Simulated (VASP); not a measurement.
# InAg (Pm-3m) in VASP: further runs, part 2 of 2

VASP 6.6.1. The steps go on from the part before.

**4. Single point, r2SCAN**

This run uses another cell than the first one, of 21.00 Å³/atom, 1.063 times its volume.

The input, POSCAR:

```
InAg
1.0
    3.4763000115      0.0000000000      0.0000000000
    0.0000000000      3.4763000115      0.0000000000
    0.0000000000      0.0000000000      3.4763000115
In Ag
1 1
Direct
    0.5000000000      0.5000000000      0.5000000000
    0.0000000000      0.0000000000      0.0000000000
```

The input, INCAR.step1:

```
SYSTEM = InAg
PREC     = Accurate       ! precision mode
ENCUT    = 520            ! plane-wave cutoff, eV
ISMEAR   = -1             ! smearing method
SIGMA    = 0.15           ! smearing width, eV
LREAL    = .FALSE.        ! projectors in reciprocal space
LASPH    = .TRUE.         ! aspherical terms in the spheres
NELM     = 100            ! most SCF steps
NBANDS   = 19             ! bands
GGA      = PE             ! functional
ALGO     = Normal         ! electronic algorithm
EDIFF    = 1E-4           ! SCF threshold, eV
LWAVE    = .TRUE.         ! write WAVECAR
LCHARG   = .FALSE.        ! write CHGCAR
```

The input, INCAR.step2:

```
SYSTEM = InAg
PREC     = Accurate       ! precision mode
ENCUT    = 520            ! plane-wave cutoff, eV
EDIFF    = 1E-6           ! SCF threshold, eV
ISMEAR   = -1             ! smearing method
SIGMA    = 0.15           ! smearing width, eV
LREAL    = .FALSE.        ! projectors in reciprocal space
LASPH    = .TRUE.         ! aspherical terms in the spheres
NELM     = 100            ! most SCF steps
ALGO     = Normal         ! electronic algorithm
ISIF     = 2              ! what is computed and relaxed
LWAVE    = .FALSE.        ! write WAVECAR
LCHARG   = .FALSE.        ! write CHGCAR
METAGGA  = R2SCAN         ! meta-GGA
LMIXTAU  = .TRUE.       
NBANDS   = 19             ! bands
ISTART   = 1
```

The input, KPOINTS:

```
Automatic mesh
0
G
  8 8 8
  0 0 0
```

The run is started by

```
$ cat potpaw_PBE.64/In_d/POTCAR potpaw_PBE.64/Ag/POTCAR > POTCAR
$ cp INCAR.step1 INCAR
$ mpirun -np 1 vasp_std > vasp.out
$ cp INCAR.step2 INCAR
$ mpirun -np 1 vasp_std > vasp.out
```

Wall time 4.3 min (1 thread of AMD EPYC 7R13, shared host); peak memory 0.15 GiB.

Results (log left out):

```
Free energy            : -43.8410 eV
Pressure               : -0.9 GPa
Band gap on the k mesh : none (metal or under the smearing width)
```

Levels at points of the mesh, in eV from the Fermi level:
```csv
k point,band 8,band 9,band 10,band 11,band 12,band 13,band 14,band 15,band 16,band 17
"(0.00, 0.00, 0.00)",-5.71,-4.89,-4.89,-4.89,3.30,3.30,3.30,6.53,8.48,8.48
"(0.50, 0.00, 0.00)",-5.68,-5.37,-5.37,-4.92,-3.66,7.44,7.44,8.92,8.92,9.02
"(0.50, 0.50, 0.00)",-5.11,-5.11,-4.58,-2.60,-2.60,-1.29,0.39,8.14,10.48,10.48
"(0.50, 0.50, 0.50)",-6.16,-4.56,-4.56,-1.13,2.24,2.24,2.24,2.71,2.71,2.71
```

Caveat: the PAW data sets were made with another functional, which shifts forces and pressure a little.

**5. Single point, r2SCAN**

This run uses another cell than the first one, of 21.63 Å³/atom, 1.095 times its volume.

The input, POSCAR:

```
InAg
1.0
    3.5103835576      0.0000000000      0.0000000000
    0.0000000000      3.5103835576      0.0000000000
    0.0000000000      0.0000000000      3.5103835576
In Ag
1 1
Direct
    0.5000000000      0.5000000000      0.5000000000
    0.0000000000      0.0000000000      0.0000000000
```

The input, INCAR.step1:

```
SYSTEM = InAg
ALGO = Normal
EDIFF = 1E-4
ENCUT = 520
GGA = PE
ISMEAR = -1
LASPH = .TRUE.
LCHARG = .FALSE.
LREAL = .FALSE.
LWAVE = .TRUE.
NBANDS = 19
NELM = 60
PREC = Accurate
SIGMA = 0.15
```

The input, INCAR.step2:

```
SYSTEM = InAg
ALGO = Normal
EDIFF = 1E-6
ENCUT = 520
ISIF = 2
ISMEAR = -1
ISTART = 1
LASPH = .TRUE.
LCHARG = .TRUE.
LELF = .TRUE.
LMIXTAU = .TRUE.
LREAL = .FALSE.
LVHAR = .TRUE.
LWAVE = .FALSE.
METAGGA = R2SCAN
NBANDS = 19
NELM = 60
PREC = Accurate
SIGMA = 0.15
```

The input, KPOINTS:

```
k-points
0
G
  8 8 8
  0 0 0
```

Potentials or basis: VASP PAW PBE potentials, release 64 (In_d, Ag).

The run is started by

```
$ cat potpaw_PBE.64/In_d/POTCAR potpaw_PBE.64/Ag/POTCAR > POTCAR
$ cp INCAR.step1 INCAR
$ mpirun -np 1 vasp_std > vasp.out
$ cp INCAR.step2 INCAR
$ mpirun -np 1 vasp_std > vasp.out
```

OUTCAR:

```text
SYSTEM = InAg
   EDIFF = 1E-6
   ENCUT = 520
   ISIF = 2
   ISMEAR = -1
   ISTART = 1
   LASPH = .TRUE.
   LREAL = .FALSE.
   METAGGA = R2SCAN
   NELM = 60
   PREC = Accurate

 ion  position               nearest neighbor table
   1  0.500  0.500  0.500-   2 3.04   2 3.04   2 3.04   2 3.04   2 3.04   2 3.04   2 3.04   2 3.04

   2  0.000  0.000  0.000-   1 3.04   1 3.04   1 3.04   1 3.04   1 3.04   1 3.04   1 3.04   1 3.04

  LATTYP: Found a simple cubic cell.
 ALAT       =     3.5103835576

  Lattice vectors:

 A1 = (   3.5103835576,   0.0000000000,   0.0000000000)
 A2 = (   0.0000000000,   3.5103835576,   0.0000000000)
 A3 = (   0.0000000000,   0.0000000000,   3.5103835576)

Analysis of symmetry for initial positions (statically):
=====================================================================
 Subroutine PRICEL returns:
 Original cell was already a primitive cell.

 Routine SETGRP: Setting up the symmetry group for a
 simple cubic supercell.

 Subroutine GETGRP returns: Found 48 space group operations
 (whereof 48 operations were pure point group operations)
 out of a pool of 48 trial point group operations.

The static configuration has the point symmetry O_h .

Analysis of symmetry for dynamics (positions and initial velocities):
=====================================================================
 Subroutine PRICEL returns:
 Original cell was already a primitive cell.

 Routine SETGRP: Setting up the symmetry group for a
 simple cubic supercell.

 Subroutine GETGRP returns: Found 48 space group operations
 (whereof 48 operations were pure point group operations)
 out of a pool of 48 trial point group operations.

The dynamic configuration has the point symmetry O_h .

 Subroutine INISYM returns: Found 48 space group operations
 (whereof 48 operations are pure point group operations),
 and found     1 'primitive' translations

----------------------------------------------------------------------------------------

                                     Primitive cell

  volume of cell :      43.2577

  direct lattice vectors                    reciprocal lattice vectors
     3.510383558  0.000000000  0.000000000     0.284869156  0.000000000  0.000000000
     0.000000000  3.510383558  0.000000000     0.000000000  0.284869156  0.000000000
     0.000000000  0.000000000  3.510383558     0.000000000  0.000000000  0.284869156

  length of vectors
     3.510383558  3.510383558  3.510383558     0.284869156  0.284869156  0.284869156

  position of ions in fractional coordinates (direct lattice)
     0.500000000  0.500000000  0.500000000
     0.000000000  0.000000000  0.000000000

  ion indices of the primitive-cell ions
   primitive index   ion index
                 1           1
                 2           2

----------------------------------------------------------------------------------------

 KPOINTS: k-points

Automatic generation of k-mesh.
 Grid dimensions read from file:
 generate k-points for:    8    8    8

 Generating k-lattice:

  Cartesian coordinates                     Fractional coordinates (reciprocal lattice)
     0.035608644  0.000000000  0.000000000     0.125000000  0.000000000  0.000000000
     0.000000000  0.035608644  0.000000000     0.000000000  0.125000000  0.000000000
     0.000000000  0.000000000  0.035608644     0.000000000  0.000000000  0.125000000

  Length of vectors
     0.035608644  0.035608644  0.035608644

  Shift w.r.t. Gamma in fractional coordinates (k-lattice)
     0.000000000  0.000000000  0.000000000

 Subroutine IBZKPT returns following result:
 ===========================================

 Found     35 irreducible k-points:

 Following reciprocal coordinates:
            Coordinates               Weight
  0.000000  0.000000  0.000000      1.000000
  0.125000  0.000000  0.000000      6.000000
  0.250000  0.000000  0.000000      6.000000
  0.375000  0.000000  0.000000      6.000000
  0.500000  0.000000  0.000000      3.000000
  0.125000  0.125000  0.000000     12.000000
[... 16 lines left out ...]
  0.375000  0.375000  0.125000     24.000000
  0.500000  0.375000  0.125000     24.000000
 [... further k-points ...]
   k-points           NKPTS =     35   k-points in BZ     NKDIM =     35   number of bands    NBANDS=     19
   number of dos      NEDOS =    301   number of ions     NIONS =      2
   total plane-waves  NPLWV =  21952
   dimension x,y,z NGX =    28 NGY =   28 NGZ =   28
   dimension x,y,z NGXF=    56 NGYF=   56 NGZF=   56
   ions per type =               1   1
   NGX,Y,Z   is equivalent  to a cutoff of  13.26, 13.26, 13.26 a.u.
   NGXF,Y,Z  is equivalent  to a cutoff of  26.52, 26.52, 26.52 a.u.
 SYSTEM =  InAg
   PREC   = accura    normal or accurate (medium, high low for compatibility)
   ISTART =      1    job   : 0-new  1-cont  2-samecut
   ICHARG =      0    charge: 1-file 2-atom 10-const
   ISPIN  =      1    spin polarized calculation?
   LNONCOLLINEAR =      F non collinear calculations
   LSORBIT =      F    spin-orbit coupling
   LASPH  =      T    aspherical Exc in radial PAW
   ENCUT  =  520.0 eV  38.22 Ry    6.18 a.u.   6.53  6.53  6.53*2*pi/ulx,y,z
   NELM   =     60;   NELMIN=  2; NELMDL=  0     # of ELM steps
   EDIFF  = 0.1E-05   stopping-criterion for ELM
   LREAL  =      F    real-space projection
   EDIFFG = 0.1E-04   stopping-criterion for IOM
   NSW    =      0    number of steps for IOM
   IBRION =     -1    ionic relax: 0-MD 1-quasi-New 2-CG
   NFREE  =      0    steps in history (QN), initial steepest desc. (CG)
   ISIF   =      2    stress and relaxation
   ISYM   =      2    0-nonsym 1-usesym 2-fastsym
   POTIM  = 0.5000    time-step for ionic-motion
   TEBEG  =    0.0;   TEEND  =   0.0 temperature during run
   PSTRESS=    0.0 pullay stress
   NELECT =      24.0000    total number of electrons
   NUPDOWN=      -1.0000    fix difference up-down
   EMIN   =  10.00;   EMAX   =-10.00  energy-range for DOS
   EFERMI =   0.00;   METHOD = LEGACY
   ISMEAR =    -1;   SIGMA  =   0.15  broadening in eV -4-tet -1-fermi 0-gaus
   EFERMI_NEDOS =   21; number of points for ismear=-14 and -15
   IALGO  =     38    algorithm
   IMIX   =      4    mixing-type and parameters
     AMIX     =   0.40;   BMIX     =  1.00
     AMIX_MAG =   1.60;   BMIX_MAG =  1.00
  volume/ion in A,a.u.               =      21.63       145.96
  Fermi-wavevector in a.u.,A,eV,Ry     =   1.345212  2.542082 24.621032  1.809595
  Thomas-Fermi vector in A             =   2.473143
   LORBIT       =      0    0 simple, 1 ext, 2 COOP (PROOUT), +10 PAW based schemes
   METAGGA = R2SCAN    functional components
   LHFCALC =     F    Hartree Fock is set to
   AEXX    =    0.0000 exact exchange contribution
   IVDW    =     0    specifies the selected vdW correction
   LEPSILON=     F    determine dielectric tensor
   LRPA    =     F    only Hartree local field effects (RPA)
 non-spin polarized calculation
  energy-cutoff  :      520.00
  volume of cell :       43.26
 maximum number of plane-waves:      1189
 NGX is ok and might be reduce to    28
   NGX = 13   NGY = 13   NGZ = 13

 number of electron      24.0000014 magnetization

 Free energy of the ion-electron system (eV)
  ---------------------------------------------------
  ext. energy  EPLUGINS =         0.00000000
  ---------------------------------------------------
  free energy    TOTEN  =       -43.82860407 eV

  energy without entropy =      -43.76981551  energy(sigma->0) =      -43.79920979

 E-fermi :   8.0418     XC(G=0): -11.8679

 val. band max:        8.0210968953   @ k =   0.2500   0.2500   0.0000
 cond. band min:       8.0899435402   @ k =   0.5000   0.3750   0.0000
 fundamental gap:      0.0688466449
 Fermi energy:         8.0417736996

 k-point     1 :       0.0000    0.0000    0.0000
  band No.  band energies     occupation
      1      -7.3609      2.00000
      2      -7.3609      2.00000
      3      -7.1316      2.00000
      4      -7.1316      2.00000
      5      -7.1316      2.00000
      6      -1.5318      2.00000
[... 11 lines left out ...]
     18      23.6212      0.00000
     19      23.6212      0.00000

 k-point     2 :       0.1250    0.0000    0.0000
  band No.  band energies     occupation
      1      -7.3569      2.00000
      2      -7.3298      2.00000
      3      -7.1414      2.00000
      4      -7.1414      2.00000
      5      -7.1292      2.00000
      6      -1.3152      2.00000
[... 476 lines left out ...]
 k-point    24 :       0.5000    0.3750    0.1250
  band No.  band energies     occupation
      1      -7.3099      2.00000
      2      -7.2207      2.00000
      3      -7.2169      2.00000
      4      -7.2081      2.00000
      5      -7.0299      2.00000
      6       1.3661      2.00000
[... 11 lines left out ...]
     18      19.0378      0.00000
     19      22.4471      0.00000

 [... further k-points ...]
[... 5 lines left out ...]
  --------------------------------------------------------------------------------------
  -------------------------------------------------------------------------------------
  Total       -0.6599002     -0.6599002     -0.6599002     -0.0000000     -0.0000000      0.0000000
  in kB      -24.4413480    -24.4413480    -24.4413480     -0.0000000     -0.0000000      0.0000000
  external PRESSURE =     -24.4413480 kB  Pullay stress =       0.0000000 kB

 VOLUME and BASIS-vectors are now :
 -----------------------------------------------------------------------------
  energy-cutoff  :      520.00
  volume of cell :       43.26
      direct lattice vectors                 reciprocal lattice vectors
     3.510383558  0.000000000  0.000000000     0.284869156  0.000000000  0.000000000
     0.000000000  3.510383558  0.000000000     0.000000000  0.284869156  0.000000000
     0.000000000  0.000000000  3.510383558     0.000000000  0.000000000  0.284869156

 POSITION                                       TOTAL-FORCE (eV/Angst)
 -----------------------------------------------------------------------------------
      1.75519      1.75519      1.75519         0.000000      0.000000      0.000000
      0.00000      0.00000      0.00000         0.000000      0.000000      0.000000
 -----------------------------------------------------------------------------------
    total drift:                                0.000000      0.000000      0.000000

  FREE ENERGIE OF THE ION-ELECTRON SYSTEM (eV)
  ---------------------------------------------------
  free  energy   TOTEN  =       -43.8286040680 eV

  energy  without entropy=      -43.7698155105  energy(sigma->0) =      -43.79920979
```

Wall time 3.9 min (1 thread of AMD EPYC 7R13, shared host); peak memory 0.15 GiB.

What came out:

```yaml
Free_energy: -43.8286 eV
Pressure: -2.4 GPa
Band_gap_on_the_k_mesh: none (metal or under the smearing width)
```

Levels at points of the mesh, in eV from the Fermi level:
```
           k point  band 9  band 10  band 11  band 12  band 13  band 14  band 15  band 16
(0.00, 0.00, 0.00)   -4.78    -4.78    -4.78     3.30     3.30     3.30     6.25     8.38
(0.50, 0.00, 0.00)   -5.23    -5.23    -4.81    -3.58     7.28     7.28     8.80     8.80
(0.50, 0.50, 0.00)   -4.99    -4.48    -2.44    -2.44    -1.36     0.38     7.97    10.41
(0.50, 0.50, 0.50)   -4.46    -4.46    -1.22     2.21     2.21     2.21     2.75     2.75
```

Caveat: the PAW data sets were made with another functional, which shifts forces and pressure a little.

**6. Single point, r2SCAN**

This run uses another cell than the first one, of 22.25 Å³/atom, 1.126 times its volume.

The input, POSCAR:

```
InAg
1.0
    3.5438177942      0.0000000000      0.0000000000
    0.0000000000      3.5438177942      0.0000000000
    0.0000000000      0.0000000000      3.5438177942
In Ag
1 1
Direct
    0.5000000000      0.5000000000      0.5000000000
    0.0000000000      0.0000000000      0.0000000000
```

The input, INCAR.step1:

```
  PREC = Accurate
  ENCUT = 520
  ISMEAR = -1
  SIGMA = 0.15
  LREAL = False
  LASPH = True
  NELM = 100
  NBANDS = 19
  GGA = PE
  ALGO = Normal
  EDIFF = 1E-4
  LWAVE = True
  LCHARG = False
```

The input, INCAR.step2:

```
  PREC = Accurate
  ENCUT = 520
  EDIFF = 1E-6
  ISMEAR = -1
  SIGMA = 0.15
  LREAL = False
  LASPH = True
  NELM = 100
  ALGO = Normal
  ISIF = 2
  LWAVE = False
  LCHARG = False
  METAGGA = R2SCAN
  LMIXTAU = True
  NBANDS = 19
  ISTART = 1
```

The input, KPOINTS:

```
Automatic mesh
0
Gamma
  8 8 8
```

Potentials or basis: VASP PAW PBE potentials, release 64 (In_d, Ag).

The run is started by

```
$ cat potpaw_PBE.64/In_d/POTCAR potpaw_PBE.64/Ag/POTCAR > POTCAR
$ cp INCAR.step1 INCAR
$ mpirun -np 1 vasp_std > vasp.out
$ cp INCAR.step2 INCAR
$ mpirun -np 1 vasp_std > vasp.out
```

Wall time 4.2 min (1 thread of AMD EPYC 7R13, shared host); peak memory 0.15 GiB.

Results (log left out):

```
Free energy            : -43.8052 eV
Pressure               : -3.7 GPa
Band gap on the k mesh : none (metal or under the smearing width)
```

Levels at points of the mesh, in eV from the Fermi level:
| k point | band 10 | band 11 | band 12 | band 13 | band 14 | band 15 |
| --- | --- | --- | --- | --- | --- | --- |
| (0.00, 0.00, 0.00) | -4.68 | -4.68 | 3.29 | 3.29 | 3.29 | 5.99 |
| (0.50, 0.00, 0.00) | -5.11 | -4.70 | -3.50 | 7.11 | 7.11 | 8.68 |
| (0.50, 0.50, 0.00) | -4.40 | -2.30 | -2.30 | -1.43 | 0.38 | 7.80 |
| (0.50, 0.50, 0.50) | -4.38 | -1.30 | 2.18 | 2.18 | 2.18 | 2.78 |

Caveat: the PAW data sets were made with another functional, which shifts forces and pressure a little.

**7. Overview**

| cell | gap on the mesh (eV) | pressure (GPa) |
| --- | --- | --- |
| Pm-3m, 19.76 Å³/atom | none | 3.4 |
| Pm-3m, 20.38 Å³/atom | none | 1.1 |
| Pm-3m, 21.0 Å³/atom | none | -0.9 |
| Pm-3m, 21.63 Å³/atom | none | -2.4 |
| Pm-3m, 22.25 Å³/atom | none | -3.7 |

Alike in all rows: task single point; level r2SCAN; potentials or basis VASP PAW PBE potentials, release 64 (In_d, Ag); no spin polarisation; k mesh 8 × 8 × 8; cutoff (eV) 520; smearing fermi-dirac 0.15 eV.

Every run on the cell as given and a fine mesh finds a metal.

Caveats: the PAW data sets were made with another functional, which shifts forces and pressure a little.

Absolute energies hang on the potentials; compare differences alone.
